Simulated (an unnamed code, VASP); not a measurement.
**ZnS (F-43m) in two plane-wave programs**

One calculation is typed for both programs; each brings its own data sets. How far apart do they land? The cell is taken from a series of runs on this material, whose earlier steps may have relaxed, scaled, displaced or heated it; both programs get it as it stands.

Main program and level: unnamed code; plane waves, with VASP 6.6.1 beside it; HSE06.

## (1) The structure

It takes space group F-43m (No. 216, cubic). Conventional cell: a = 5.356 Å, b = 5.356 Å, c = 5.356 Å, α = 90.00°, β = 90.00°, γ = 90.00°. Nearest to Zn lie 4 S at 2.32 Å. Nearest to S lie 4 Zn at 2.32 Å. Farther neighbours and most contacts between anions are not listed.

Coordinates:

```cif
data_structure
_symmetry_space_group_name_H-M 'P 1'
_symmetry_Int_Tables_number 1
_cell_length_a 3.7875
_cell_length_b 3.7875
_cell_length_c 3.7875
_cell_angle_alpha 60.000
_cell_angle_beta 60.000
_cell_angle_gamma 60.000
_cell_volume 38.42
loop_
_atom_site_label
_atom_site_type_symbol
_atom_site_fract_x
_atom_site_fract_y
_atom_site_fract_z
_atom_site_occupancy
Zn1 Zn 0.00000 0.00000 0.00000 1
S2 S 0.75000 0.75000 0.75000 1
```

## (2) VASP: single point, HSE06

A single point takes one fixed geometry, so differences don't come from the geometry; what else differs is listed under the comparison.

Lines of VASP's logs that name or quote its potential files are left out.

The run reads the wave functions of an earlier VASP run, which isn't shown here.

Contents of INCAR:

```
SYSTEM = ZnS
PREC = Accurate
ENCUT = 400
EDIFF = 1E-06
NELM = 100
ISMEAR = -1
SIGMA = 0.01
LREAL = .FALSE.
ALGO = Normal
LHFCALC = .TRUE.
AEXX = 0.25
GGA = PE
HFSCREEN = 0.208
LASPH = .TRUE.
NBANDS = 15
PRECFOCK = Fast
LORBIT = 11
LWAVE = .FALSE.
LCHARG = .FALSE.
KPAR = 4
ISIF = 2
```

Contents of POSCAR:

```
ZnS
1.0
    0.0000000000      2.6781777400      2.6781777400
    2.6781777400      0.0000000000      2.6781777400
    2.6781777400      2.6781777400      0.0000000000
Zn S
1 1
Direct
    0.0000000000      0.0000000000      0.0000000000
    0.7500000000      0.7500000000      0.7500000000
```

Contents of KPOINTS:

```
Automatic mesh
0
Gamma
4 4 4
0 0 0
```

The projector-augmented-wave data sets are Zn and S (PBE family, release 64).

Started as:

```bash
$ mpirun -np 4 vasp_std
```

Numbers of over 12 decimals in the logs are rounded to 6 here.

Output:

```text
[banner, memory and clock lines left out]
running    4 mpi-ranks, on    1 nodes
 distrk:  each k-point on    1 cores,    4 groups
 distr:  one band on    1 cores,    1 groups

 POSCAR found type information on POSCAR ZnS
 POSCAR found :  2 types and       2 ions
 LDA part: xc-table for (Slater+PW92), standard interpolation
 found WAVECAR, reading the header
 POSCAR, INCAR and KPOINTS ok, starting setup
 FFT: planning ... GRIDC
 FFT: planning ... GRID_SOFT
 FFT: planning ... GRID
 reading WAVECAR
 the WAVECAR file was read successfully
 initial charge from wavefunction
 entering main loop
       N       E                     dE             d eps       ncg     rms          rms(c)
DAV:   1    -0.834054071162E+01   -0.83405E+01   -0.52182E-01   328   0.273E+01    0.177E+00
DAV:   2    -0.831644681622E+01    0.24094E-01   -0.18653E-01   268   0.945E+00    0.750E-01
DAV:   3    -0.831785499828E+01   -0.14082E-02   -0.19587E-02   303   0.238E+00    0.519E-01
DAV:   4    -0.831787446889E+01   -0.19471E-04   -0.19478E-03   261   0.542E-01    0.306E-01
DAV:   5    -0.831782924777E+01    0.45221E-04   -0.14131E-04   336   0.153E-01    0.179E-01
DAV:   6    -0.831781776740E+01    0.11480E-04   -0.27271E-05   303   0.505E-02    0.103E-01
DAV:   7    -0.831781105236E+01    0.67150E-05   -0.21255E-06   267   0.181E-02    0.562E-02
DAV:   8    -0.831780839722E+01    0.26551E-05   -0.79382E-07   198   0.767E-03    0.302E-02
DAV:   9    -0.831780695455E+01    0.14427E-05   -0.36348E-07   148   0.519E-03    0.153E-02
DAV:  10    -0.831780639437E+01    0.56018E-06   -0.12299E-07   120   0.367E-03
   1 F= -.83178064E+01 E0= -.83178064E+01  d E =-.100120E-13
```

OUTCAR, selected parts (step 2):

```text
ion  position               nearest neighbor table
   1  0.000  0.000  0.000-   2 2.32   2 2.32   2 2.32   2 2.32
   2  0.750  0.750  0.750-   1 2.32   1 2.32   1 2.32   1 2.32

  LATTYP: Found a face centered cubic cell.
 ALAT       =     5.3563554800

 Subroutine GETGRP returns: Found 24 space group operations
 (whereof 24 operations were pure point group operations)

The static configuration has the point symmetry T_d .

 Found      8 irreducible k-points:

   k-points           NKPTS =      8   k-points in BZ     NKDIM =     64   number of bands    NBANDS=     15

   dimension x,y,z NGX =    28 NGY =   28 NGZ =   28
   dimension x,y,z NGXF=    56 NGYF=   56 NGZF=   56

   ENCUT  =  400.0 eV  29.40 Ry    5.42 a.u.   6.18  6.18  6.18*2*pi/ulx,y,z

   NELECT =      18.0000    total number of electrons

 k-points in reciprocal lattice and weights: Automatic mesh
   0.00000000  0.00000000  0.00000000       0.016
   0.25000000  0.00000000  0.00000000       0.125
   0.50000000  0.00000000  0.00000000       0.062
   0.25000000  0.25000000  0.00000000       0.094
   0.50000000  0.25000000  0.00000000       0.375
  -0.25000000  0.25000000  0.00000000       0.188
   0.50000000  0.50000000  0.00000000       0.047
  -0.25000000  0.50000000  0.25000000       0.094

  exchange ACFDT corr.  =         0.00000000  see jH, gK, PRB 81, 115126

 average (electrostatic) potential at core
       1 -28.5099       2 -84.7315

 E-fermi :   1.9270

 k-point     1 :       0.0000    0.0000    0.0000
  band No.  band energies     occupation
    ...
      5      -5.8333      2.00000
      6      -5.8333      2.00000
      7       1.6405      2.00000
      8       1.6405      2.00000
      9       1.6405      2.00000
     10       5.1100      0.00000
     11       9.3049      0.00000
     12       9.3049      0.00000
     13       9.3049      0.00000
     14      14.8749      0.00000
    ...

 k-point     2 :       0.2500    0.0000    0.0000
  band No.  band energies     occupation
    ...
      5      -5.8322      2.00000
      6      -5.8322      2.00000
      7      -1.4841      2.00000
      8       1.1248      2.00000
      9       1.1248      2.00000
     10       6.4669      0.00000
     11       9.9655      0.00000
     12       9.9758      0.00000
     13       9.9758      0.00000
     14      13.9976      0.00000
    ...

 k-point     3 :       0.5000    0.0000    0.0000
  band No.  band energies     occupation
    ...
      5      -5.8062      2.00000
      6      -5.5843      2.00000
      7      -4.1458      2.00000
      8       0.6859      2.00000
      9       0.6859      2.00000
     10       6.2482      0.00000
     11       9.8069      0.00000
     12       9.8069      0.00000
     13      11.9596      0.00000
     14      15.4114      0.00000
    ...

  Total        0.7489055      0.7489055      0.7489055     -0.0000000     -0.0000000      0.0000000
  in kB       31.2312522     31.2312522     31.2312522     -0.0000000     -0.0000000      0.0000000
  external PRESSURE =      31.2312522 kB  Pullay stress =       0.0000000 kB

  energy-cutoff  :      400.00
  volume of cell :       38.42
      direct lattice vectors                 reciprocal lattice vectors
     0.000000000  2.678177740  2.678177740    -0.186694106  0.186694106  0.186694106
     2.678177740  0.000000000  2.678177740     0.186694106 -0.186694106  0.186694106
     2.678177740  2.678177740  0.000000000     0.186694106  0.186694106 -0.186694106

 POSITION                                       TOTAL-FORCE (eV/Angst)
 -----------------------------------------------------------------------------------
      0.00000      0.00000      0.00000         0.000000      0.000000     -0.000000
      4.01727      4.01727      4.01727        -0.000000     -0.000000      0.000000
 -----------------------------------------------------------------------------------
    total drift:                               -0.000147     -0.000073     -0.000108

  FREE ENERGIE OF THE ION-ELECTRON SYSTEM (eV)
  ---------------------------------------------------
  free  energy   TOTEN  =        -8.3178063944 eV

  energy  without entropy=       -8.3178063944  energy(sigma->0) =       -8.31780639

 total charge
# of ion       s       p       d       tot
------------------------------------------
    1        0.492   0.495   9.841  10.828
    2        1.303   2.491   0.000   3.793
--------------------------------------------------
tot          1.795   2.985   9.841  14.621

[... 3 further parts left out ...]
```

The run ends at a pressure of 3.12 GPa.

[end of part 1 of 2]

[Lines on the potential files, build, host, timing and source positions are cut from VASP's logs without a mark.]

[Logs are printed without paths, hosts, clocks, repeated set-up lines and the standing remarks that a program may print on its own settings, such as how far it seeks lower states.]

[Hosts, paths, dates, database ids (printed as entryN), source tags and the programs' standing remarks are cut or masked in the printed files.]

[VASP runs that did not converge can be left out without a line of their own.]
